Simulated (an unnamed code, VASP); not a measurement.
**Cross-check of HfC between VASP and the unnamed code**

One calculation is typed for both programs; each brings its own data sets. How far apart do they land? The cell is taken from a series of runs on this material, whose earlier steps may have relaxed, scaled, displaced or heated it; both programs get it as it stands.

Main program and level: unnamed code; plane waves, with VASP 6.6.1 beside it; PBEsol.

### 1. Set-up

It takes space group R-3m (No. 166, trigonal). Conventional cell: a = 3.160 Å, b = 3.160 Å, c = 8.114 Å, α = 90.00°, β = 90.00°, γ = 120.00°. Nearest to C lie 6 Hf at 2.27 Å. Hf has 6 C at 2.27 Å nearest. Farther neighbours are not listed.

### 2. VASP: zone-centre phonons, PBEsol

Second derivatives magnify differences that forces hide, and they need a tight electronic threshold.

Lines of VASP's logs that name or quote its potential files are left out.

The input, INCAR:

```
SYSTEM = HfC
PREC = Accurate
ENCUT = 600
EDIFF = 1E-08
NELM = 120
ISMEAR = 1
SIGMA = 0.2
LREAL = .FALSE.
ALGO = Normal
GGA = PS
NBANDS = 13
LASPH = .TRUE.
LORBIT = 11
LWAVE = .FALSE.
LCHARG = .FALSE.
ISIF = 2
IBRION = 8
GGA_COMPAT = .FALSE.
KPAR = 2
```

The input, POSCAR:

```
HfC
1.0
    0.0718797410      2.3063524094      2.3063524094
    2.3063524094      0.0718797410      2.3063524094
    2.3063524094      2.3063524094      0.0718797410
C Hf
1 1
Direct
    0.0000000000      0.0000000000      0.0000000000
    0.5000000000      0.5000000000      0.5000000000
```

The input, KPOINTS:

```
Automatic mesh
0
Gamma
16 16 16
0 0 0
```

Potentials, in the order of the species: C and Hf_pv (PBE family, release 64).

Command:

```
mpirun -np 2 vasp_std
```

Numbers of over 12 decimals in the logs are rounded to 6 here.

The program printed:

```text
[banner, memory and clock lines left out]
running    2 mpi-ranks, on    1 nodes
 distrk:  each k-point on    1 cores,    2 groups
 distr:  one band on    1 cores,    1 groups

 POSCAR found type information on POSCAR C Hf
 POSCAR found :  2 types and       2 ions
|                                                                             |
|               ----> ADVICE to this user running VASP <----                  |
|                                                                             |
|     You enforced a specific xc type in the INCAR file but a different       |
|     [... a line on the potential file left out ...]
|     I HOPE YOU KNOW WHAT YOU ARE DOING!                                     |
|                                                                             |

 LDA part: xc-table for (Slater+PW92), standard interpolation
 POSCAR, INCAR and KPOINTS ok, starting setup
 FFT: planning ... GRIDC
 FFT: planning ... GRID_SOFT
 FFT: planning ... GRID
 WAVECAR not read
 entering main loop
       N       E                     dE             d eps       ncg     rms          rms(c)
DAV:   1     0.246769434749E+02    0.24677E+02   -0.86699E+03 10866   0.120E+03
DAV:   2    -0.232903497057E+02   -0.47967E+02   -0.44972E+02 13542   0.222E+02
DAV:   3    -0.249459850770E+02   -0.16556E+01   -0.16460E+01 13639   0.296E+01
DAV:   4    -0.249542066060E+02   -0.82215E-02   -0.82205E-02 12031   0.249E+00
DAV:   5    -0.249542578605E+02   -0.51254E-04   -0.51253E-04 13656   0.181E-01    0.657E+01
DAV:   6    -0.221769430433E+02    0.27773E+01   -0.11700E+01 12527   0.186E+01    0.459E+01
DAV:   7    -0.221326788219E+02    0.44264E-01   -0.49762E-01 12552   0.517E+00    0.234E+01
DAV:   8    -0.221225071356E+02    0.10172E-01   -0.36527E-02 13397   0.160E+00    0.409E+00
DAV:   9    -0.221192858893E+02    0.32212E-02   -0.16137E-02 12972   0.698E-01    0.179E+00
DAV:  10    -0.221189159593E+02    0.36993E-03   -0.14659E-03 12992   0.284E-01    0.100E-01
DAV:  11    -0.221189124771E+02    0.34822E-05   -0.68152E-05 12837   0.780E-02    0.152E-02
DAV:  12    -0.221189119058E+02    0.57132E-06   -0.26344E-06 13528   0.135E-02    0.914E-03
DAV:  13    -0.221189117619E+02    0.14389E-06   -0.20097E-07 13318   0.329E-03    0.128E-03
DAV:  14    -0.221189117392E+02    0.22729E-07   -0.11794E-08  8668   0.940E-04    0.142E-03
DAV:  15    -0.221189117514E+02   -0.12221E-07   -0.36965E-09  6361   0.548E-04    0.184E-04
DAV:  16    -0.221189117549E+02   -0.35534E-08   -0.54620E-10  5746   0.204E-04
   1 F= -.22118912E+02 E0= -.22119003E+02  d E =0.274004E-03
 Linear response reoptimize wavefunctions to high precision
DAV:   1    -0.221189117537E+02    0.12285E-08   -0.39327E-11  6456   0.546E-05
DAV:   2    -0.221189117537E+02    0.34106E-11   -0.42723E-12  5621   0.174E-05
 Linear response DOF=           2
 Linear response progress:
  Degree of freedom:   1/  2
       N       E                     dE             d eps       ncg     rms          rms(c)
RMM:   1    -0.124272021304E+00   -0.12427E+00    0.23009E-02 63596   0.193E+00
RMM:   2    -0.119546025615E+00    0.47260E-02   -0.35781E-03 45809   0.363E-01    0.466E-01
RMM:   3    -0.119908621355E+00   -0.36260E-03   -0.70157E-04 42180   0.153E-01    0.245E-01
RMM:   4    -0.120889549084E+00   -0.98093E-03   -0.41867E-04 42951   0.116E-01    0.408E-02
RMM:   5    -0.120890845734E+00   -0.12967E-05   -0.11128E-05 47844   0.246E-02    0.119E-02
RMM:   6    -0.120889867449E+00    0.97829E-06   -0.37343E-07 50882   0.417E-03    0.443E-03
RMM:   7    -0.120878323119E+00    0.11544E-04   -0.95317E-08 49199   0.217E-03    0.261E-03
RMM:   8    -0.120881189499E+00   -0.28664E-05   -0.83176E-09 52278   0.645E-04    0.371E-04
RMM:   9    -0.120880677337E+00    0.51216E-06    0.25104E-09 53692   0.116E-04    0.167E-04
RMM:  10    -0.120880681932E+00   -0.45944E-08   -0.23407E-09 55877   0.261E-05    0.407E-05
 first order change of Fermi-energy  -0.36515E-03
 force on displaced ion       1 direction 1 :  -9.982  -0.623  -0.623
 Linear response progress:
  Degree of freedom:   2/  2
       N       E                     dE             d eps       ncg     rms          rms(c)
RMM:   1    -0.214138138191E+00   -0.21414E+00    0.37955E+00 31657   0.120E+01
RMM:   2    -0.209133229746E+00    0.50049E-02   -0.30994E-02 44110   0.128E+00    0.552E-01
RMM:   3    -0.208407884958E+00    0.72534E-03   -0.93134E-04 55212   0.154E-01    0.237E-01
RMM:   4    -0.207892249008E+00    0.51564E-03   -0.78195E-05 59455   0.555E-02    0.139E-01
RMM:   5    -0.207460068494E+00    0.43218E-03   -0.29048E-05 59271   0.391E-02    0.134E-02
RMM:   6    -0.207455588051E+00    0.44804E-05   -0.24412E-06 60261   0.105E-02    0.684E-03
RMM:   7    -0.207462880812E+00   -0.72928E-05   -0.11831E-06 64202   0.231E-03    0.666E-03
RMM:   8    -0.207462975004E+00   -0.94193E-07   -0.33230E-06 63008   0.567E-04    0.221E-03
RMM:   9    -0.207463521164E+00   -0.54616E-06   -0.25279E-06 66482   0.264E-04    0.955E-05
RMM:  10    -0.207463839890E+00   -0.31873E-06   -0.16681E-06 64127   0.842E-05    0.125E-05
RMM:  11    -0.207463900259E+00   -0.60369E-07   -0.73510E-07 68769   0.313E-05    0.296E-05
RMM:  12    -0.207463919184E+00   -0.18925E-07   -0.38512E-07 62979   0.140E-05    0.186E-05
RMM:  13    -0.207463924388E+00   -0.52039E-08   -0.18882E-07 56793   0.696E-06    0.134E-05
RMM:  14    -0.207463924910E+00   -0.52122E-09   -0.10925E-07 47705   0.427E-06    0.485E-06
RMM:  15    -0.207463927194E+00   -0.22841E-08   -0.55748E-08 41842   0.278E-06    0.375E-06
 first order change of Fermi-energy   0.68781E-03
 force on displaced ion       2 direction 1 :  -9.982  -0.623  -0.623
 Linear response finished
```

From OUTCAR (step 2):

```text
ion  position               nearest neighbor table
   1  0.000  0.000  0.000-   2 2.27   2 2.27   2 2.27   2 2.27   2 2.27   2 2.27
   2  0.500  0.500  0.500-   1 2.27   1 2.27   1 2.27   1 2.27   1 2.27   1 2.27

  LATTYP: Found a trigonal (rhomboedric) cell.
 ALAT       =     3.2624667921
 COS(alpha) =     0.5309081430

 Subroutine GETGRP returns: Found 12 space group operations
 (whereof 12 operations were pure point group operations)

The static configuration has the point symmetry D_3d.

 Found    417 irreducible k-points:

   k-points           NKPTS =    417   k-points in BZ     NKDIM =    417   number of bands    NBANDS=     13

   dimension x,y,z NGX =    28 NGY =   28 NGZ =   28
   dimension x,y,z NGXF=    56 NGYF=   56 NGZF=   56

   ENCUT  =  600.0 eV  44.10 Ry    6.64 a.u.   6.52  6.52  6.52*2*pi/ulx,y,z

   NELECT =      14.0000    total number of electrons

 k-points in reciprocal lattice and weights: Automatic mesh
   0.00000000  0.00000000  0.00000000       0.000
   0.06250000  0.00000000 -0.00000000       0.001
   0.12500000  0.00000000 -0.00000000       0.001
   0.18750000  0.00000000  0.00000000       0.001
   0.25000000  0.00000000 -0.00000000       0.001
   0.31250000  0.00000000  0.00000000       0.001
   0.37500000  0.00000000  0.00000000       0.001
   0.43750000 -0.00000000 -0.00000000       0.001
   0.50000000  0.00000000 -0.00000000       0.001
[...]
-0.43750000  0.50000000  0.43750000       0.001
   0.50000000  0.50000000  0.50000000       0.000

 average (electrostatic) potential at core
       1 -47.2625       2 -34.3125

  Total        1.7221612      1.7221612      1.7221612     -0.8737111     -0.8737111     -0.8737111
  in kB      117.9677234    117.9677234    117.9677234    -59.8490514    -59.8490514    -59.8490514
  external PRESSURE =     117.9677234 kB  Pullay stress =       0.0000000 kB

  energy-cutoff  :      600.00
  volume of cell :       23.39
      direct lattice vectors                 reciprocal lattice vectors
     0.071879741  2.306352409  2.306352409    -0.227199890  0.220332995  0.220332995
     2.306352409  0.071879741  2.306352409     0.220332995 -0.227199890  0.220332995
     2.306352409  2.306352409  0.071879741     0.220332995  0.220332995 -0.227199890

 POSITION                                       TOTAL-FORCE (eV/Angst)
 -----------------------------------------------------------------------------------
      0.00000      0.00000      0.00000         0.000000      0.000000      0.000000
      2.34229      2.34229      2.34229        -0.000000     -0.000000     -0.000000
 -----------------------------------------------------------------------------------
    total drift:                                0.000000      0.000000      0.000000

 Eigenvectors and eigenvalues of the dynamical matrix
 ----------------------------------------------------

   1 f  =   15.615605 THz    98.115738 2PiTHz  520.880504 cm-1    64.580923 meV
             X         Y         Z           dx          dy          dz
      0.000000  0.000000  0.000000     0.558852    0.558852    0.558852
      2.342292  2.342292  2.342292    -0.144975   -0.144975   -0.144975

   2 f  =   14.256637 THz    89.577090 2PiTHz  475.550211 cm-1    58.960685 meV
             X         Y         Z           dx          dy          dz
      0.000000  0.000000  0.000000     0.684453   -0.684453    0.000000
      2.342292  2.342292  2.342292    -0.177550    0.177550   -0.000000

   3 f  =   14.256637 THz    89.577090 2PiTHz  475.550211 cm-1    58.960685 meV
             X         Y         Z           dx          dy          dz
      0.000000  0.000000  0.000000     0.395169    0.395169   -0.790338
      2.342292  2.342292  2.342292    -0.102509   -0.102509    0.205018

   4 f/i=    0.000035 THz     0.000223 2PiTHz    0.001182 cm-1     0.000147 meV
             X         Y         Z           dx          dy          dz
      0.000000  0.000000  0.000000    -0.110283   -0.094532    0.204816
      2.342292  2.342292  2.342292    -0.425138   -0.364420    0.789562

   5 f/i=    0.000035 THz     0.000223 2PiTHz    0.001182 cm-1     0.000147 meV
             X         Y         Z           dx          dy          dz
      0.000000  0.000000  0.000000    -0.172829    0.181923   -0.009094
      2.342292  2.342292  2.342292    -0.666252    0.701307   -0.035056

   6 f/i=    0.000110 THz     0.000691 2PiTHz    0.003667 cm-1     0.000455 meV
             X         Y         Z           dx          dy          dz
      0.000000  0.000000  0.000000     0.144975    0.144975    0.144974
      2.342292  2.342292  2.342292     0.558853    0.558853    0.558850

 ELASTIC MODULI CONTR FROM IONIC RELAXATION (kBar)
 Direction    XX          YY          ZZ          XY          YZ          ZX
 --------------------------------------------------------------------------------
 XX           0.0000      0.0000      0.0000      0.0000      0.0000      0.0000
 YY           0.0000      0.0000      0.0000      0.0000      0.0000      0.0000
 ZZ           0.0000      0.0000      0.0000      0.0000      0.0000      0.0000
 XY           0.0000      0.0000      0.0000      0.0000      0.0000      0.0000
 YZ           0.0000      0.0000      0.0000      0.0000      0.0000      0.0000
 ZX           0.0000      0.0000      0.0000      0.0000      0.0000      0.0000
 --------------------------------------------------------------------------------
```

Harder data sets than Hf_pv exist (the GW ones), and pressures, volumes and forces can shift noticeably with them.

### 3. The unnamed code: zone-centre phonons, PBEsol

The unnamed code runs on its PAW soft_1 files.

The same cell, functional, mesh and smearing now go to the unnamed code, which takes its cutoff from its data sets.

The input, input.yaml:

```yaml
crystal:
  lattice:
    - [0.071879741, 2.3063524094, 2.3063524094]
    - [2.3063524094, 0.071879741, 2.3063524094]
    - [2.3063524094, 2.3063524094, 0.071879741]
  atoms:
    - { symbol: C, position: [0.0, 0.0, 0.0] }
    - { symbol: Hf, position: [0.5, 0.5, 0.5] }
kpoints:
  mp_grid: { grid: [16, 16, 16] }
hamiltonian:
  xc: pbesol
  pseudopotentials: { kind: paw, paw: { folder: soft_1 }, xc_functional: pbe }
scf:
  occupations: { method: methfessel_paxton, width: 0.2 }
output:
  eigenvalues: true
phonons:
  method: dfpt
```

Command:

```
dft run input.yaml --threads 4 --pin off --max-ram 10240MiB --backend cpu --events-out ev --progress --plain --runs-dir out
```

The program printed:

```text
Engine: dft, x86_64-unknown-linux-gnu
Pseudopotentials: kind: paw
Pseudopotential: C, paw, valence charge 4, recommended cutoff 420 eV (normal), soft_1/C.paw
Pseudopotential: Hf, paw, valence charge 26, recommended cutoff 420 eV (normal), soft_1/Hf.paw
Functional definition: PBEsol
  exchange = pbesol_x
  correlation = pbesol_c
Crystal: 2 atoms, lattice volume = 23.390 Å³
Basis set: ecut = 420 eV, 465 PW (Γ), exchange–correlation on 48×48×48 points (8 copies of the dense FFT grid, shifted against one another)
Bands: 19, of which v1, the nominal top of the filled ones, is band 15 counted from 1 (14 counted from 0)
Symmetry: 12 space group operations
k-points: 1098 of 4096 (irreducible under 2 space group operations, time reversal used)
Non-local potential: C, projectors of the file, l = 0: 2, l = 1: 2, l = 2: 1
Non-local potential: Hf, projectors of the file, l = 0: 3, l = 1: 2, l = 2: 2, l = 3: 3
PAW form: soft (Blöchl's): semilocal exchange-correlation on the pseudo side does not see the compensation charge
PAW frozen core: C, regenerated for the run's functional, and the local potential with it (the file was generated under x = pbe(κ = 0.804, μ = 0.219515), c = pbe(β = 0.066725))
PAW frozen core: Hf, regenerated for the run's functional, and the local potential with it (the file was generated under x = pbe(κ = 0.804, μ = 0.219515), c = pbe(β = 0.066725))
PAW one-centre angular grid: C, 110 points (default); XC on 64 Gauss nodes
PAW one-centre angular grid: Hf, 590 points (default); XC on 64 Gauss nodes
Initial density: superposition of atomic densities (chi_scale 0.1, normalization cell, long waves kept (reshape's long-wave potential 0.00 eV rms))
Initial wavefunctions: pseudopotential atomic-orbital guess
Functional: x = pbesol(κ = 0.804, μ = 0.123457), c = pbesol(β = 0.046)
SCF iter   1: F=—  HF=-15847.998236 eV  |F-HF|=—  |Δ(HF+E_count)|=         —  Δρ=9.05e-2  dr2=2.52e0  ethr=3.10e-3  ⟨swp⟩=4.9  Hψ=92138  notcnv=0
preconditioner: auto → Kerker (q_TF=auto, 2.844 Å⁻¹)  [metal: Δε(μ)=0.060 eV  Ē_g=17.747 eV  σ=0.200 eV  W_gap=0.25  n_scr=14 (ndim 8)  ℏωp=40.6 eV  f_vac=0.000  D(μ)=0.18/eV (n_scr^D=0)]
SCF iter   2: F=—  HF=-15847.468737 eV  |F-HF|=—  |Δ(HF+E_count)|=   5.29e-1  S|Δr|=    0.00e0  Δρ=3.45e-2  dr2=2.79e-1  ethr=3.10e-3  ⟨swp⟩=2.4  Hψ=38349  notcnv=0
SCF iter   3: F=—  HF=-15847.409769 eV  |F-HF|=—  |Δ(HF+E_count)|=   5.90e-2  S|Δr|=    0.00e0  Δρ=1.40e-2  dr2=2.70e-2  ethr=9.30e-4  ⟨swp⟩=2.0  Hψ=38480  notcnv=0
SCF iter   4: F=—  HF=-15847.403633 eV  |F-HF|=—  |Δ(HF+E_count)|=   6.14e-3  S|Δr|=    0.00e0  Δρ=8.15e-3  dr2=7.16e-3  ethr=9.01e-5  ⟨swp⟩=2.1  Hψ=37135  notcnv=0
SCF iter   5: F=—  HF=-15847.403760 eV  |F-HF|=—  |Δ(HF+E_count)|=   1.27e-4  S|Δr|=    0.00e0  Δρ=1.44e-3  dr2=2.68e-4  ethr=2.39e-5  ⟨swp⟩=2.0  Hψ=32997  notcnv=0
SCF iter   6: F=—  HF=-15847.403682 eV  |F-HF|=—  |Δ(HF+E_count)|=   7.73e-5  S|Δr|=    0.00e0  Δρ=2.62e-4  dr2=1.64e-5  ethr=8.93e-7  ⟨swp⟩=2.2  Hψ=32003  notcnv=0
SCF iter   7: F=—  HF=-15847.403683 eV  |F-HF|=—  |Δ(HF+E_count)|=   1.01e-6  S|Δr|=    0.00e0  Δρ=7.84e-5  dr2=1.12e-6  ethr=5.45e-8  ⟨swp⟩=2.3  Hψ=38134  notcnv=0
SCF iter   8: F=—  HF=-15847.403683 eV  |F-HF|=—  |Δ(HF+E_count)|=   8.05e-7  S|Δr|=    0.00e0  Δρ=1.45e-5  dr2=3.01e-8  ethr=3.73e-9  ⟨swp⟩=2.7  Hψ=38804  notcnv=0
SCF iter   9: F=—  HF=-15847.403683 eV  |F-HF|=—  |Δ(HF+E_count)|=   4.12e-9  S|Δr|=    0.00e0  Δρ=2.92e-6  dr2=1.78e-9  ethr=1.00e-10  ⟨swp⟩=2.5  Hψ=38005  notcnv=0
SCF iter  10: F=—  HF=-15847.403683 eV  |F-HF|=—  |Δ(HF+E_count)|=  2.75e-10  S|Δr|=    0.00e0  Δρ=3.10e-7  dr2=2.48e-11  ethr=5.93e-12  ⟨swp⟩=2.7  Hψ=36556  notcnv=0
SCF iter  11: F=-15847.403683 eV  HF=-15847.403683 eV  |F-HF|=3.64e-12  |Δ(HF+E_count)|=    0.00e0  S|Δr|=    0.00e0  Δρ=6.08e-8  dr2=8.37e-13  ethr=1.00e-12  ⟨swp⟩=7.3  Hψ=120344  notcnv=0
SCF 1 converged in 11 iterations: F = -15847.403683 eV  dr2 = 8.37e-13
  greatest PAW one-centre occupation: 0.998 electrons in one spin orbital (limit 2), on the Hf atom at site 1 (counted from 0), in its partial waves of l = 0
DFPT response loops at Γ: preconditioner auto → Kerker (q_TF=auto, 2.844 Å⁻¹) (partly filled bands, converged f_vac=0.000); β = 1.00, the filter's whole step (`scf.mixing.beta` (0.50) is not read by the response loops under this deck's `scf.mixing.preconditioner`; to damp them name `kerker` or `kerker_dos`, under which they read `scf.mixing.beta`, and type it under 1.00, their step now; both keys bind the ground state too); Broyden in place of MSR1
SCF converged after 11 iterations
Stability not checked: this state was not tested for a lower state beside it, because cold or Methfessel-Paxton smearing, or corrected tetrahedra, fill the levels in a way that the test cannot read (fill_not_monotonic; see scf.lower_state_search)
Free energy (F): -15847.403683 eV
Harris-Foulkes:  -15847.403683 eV  (|F-HF|=3.64e-12)
Internal energy: -15847.403972 eV  (E = F + TS)
E sigma→0 (E₀):  -15847.403755 eV
Entropy (-TS):   0.000290 eV (0.145 meV/atom)
Fermi energy:    19.963543 eV
--- Per-component energies (eV) ---
  E_band       = 111.779194
  E_kinetic    = 498.618326
  E_local      = -6032.065029  (includes V_loc(G=0)·N_el)
  E_nonlocal   = 91.701512
  E_hartree    = 2971.729001
  E_xc         = -313.670562
  E_vxc        = -315.610741  (∫ρ·V_xc dr)
  E_paw        = -7674.484673  (= ΣΔE_a)
  E_vpaw       = -74.322974  (= ΣTr[D̂ρ^β])
  E_aug_tail   = 0.000115  (compensation charges beyond the density's cutoff)
  E_ewald      = -5390.504819
  E_core_change = 1.272157  (= ΣΔE_core)
  E_smearing   = 0.000290  (= −TS)
  E_closure    = 0.000000  (closes the sum)
  Σ components = -15847.403683   (vs F -15847.403683, Δ=0.00e0)
--- Band table (eV; the first three rows and the last of 1098) ---
  k-point 0: bands = [... 11 lower, 9.2894, 20.7443, 20.8463, 21.1784, 21.1784, 21.4665, 21.4665, 23.5080]
  k-point 1: bands = [... 11 lower, 9.2885, 20.2051, 20.3065, 20.6269, 21.1521, 21.6660, 21.9715, 24.0594]
  k-point 2: bands = [... 11 lower, 9.2888, 19.2155, 19.3385, 19.7512, 21.4875, 22.0287, 22.3809, 25.2344]
  k-point 1097: bands = [... 11 lower, 11.5025, 13.3265, 16.9483, 16.9483, 25.3388, 25.3388, 25.8686, 27.1047]
--- Phonons (Γ-DFPT): 2 representative perturbations + reference, on 1098 of 4096 k-points (Σ response iterations 6) ---
  k mesh reduced under 2 symmetry operations, with k and −k counted as one. Each operation leaves every solved perturbation unchanged. A smaller set is not used because it would not reduce the number of displacements times k-points to solve
  ASR residual: 1.590e-5 → 0.000e0 eV/Å²; symmetrization residual: 8.123e-7 eV/Å²
  ASR residual per site (eV/Å²): 1.59e-5 6.88e-6
  Γ frequencies (cm⁻¹): 0.00 0.00 0.00 477.25 477.25 522.55
  non-analytic LO–TO correction: not included (Born effective charges unavailable; polar crystals: no LO–TO splitting at Γ)
```

Elapsed: 82 s, on 4 threads of Intel Xeon at 2.50GHz (Skylake/Cascade Lake), shared host; peak memory 1.7 GiB.

### 4. Side by side

Known differences besides the potentials themselves: the data sets hold 30 valence electrons in the unnamed code (on its PAW soft_1 files) and 14 in VASP; the cutoff is 420 eV in the unnamed code and 600 eV in VASP; the unnamed code makes its cores anew for this functional, VASP keeps those of its PBE data sets. Total energies have different zeros and are not compared.

Both answers:

```tsv
quantity	unnamed code	VASP	difference
optical mode 1 to 2 (cm⁻¹)	477.2	475.6	+0.36 %
optical mode 3 (cm⁻¹)	522.5	520.9	+0.32 %
```

Modes are paired by rising frequency, not by their patterns, so a pair may set unlike modes beside each other; they are those without the splitting of longitudinal modes.

### 5. What came out

```yaml
r_m_s_difference_of_the_optical_zone_centre_modes_each_program_s_sorted_by_frequency_zone_centre_phonons_pbesol: 1.7 cm⁻¹
```

**Reading.** The r.m.s. difference of the optical zone-centre modes, each program's sorted by frequency is 1.7 cm⁻¹ (zone-centre phonons, PBEsol). The data sets hold unlike numbers of valence electrons (30 in the unnamed code and 14 in VASP), so part of the differences may come from the potentials. Such differences can come from data sets, numerical settings and the points named under the comparisons, not from the functional's error against experiment.

[Lines on the potential files, build, host, timing and source positions are cut from VASP's logs without a mark.]

[Logs are printed without paths, hosts, clocks, repeated set-up lines and the standing remarks that a program may print on its own settings, such as how far it seeks lower states.]

[Hosts, paths, dates, database ids (printed as entryN), source tags and the programs' standing remarks are cut or masked in the printed files.]

[VASP runs that did not converge can be left out without a line of their own.]
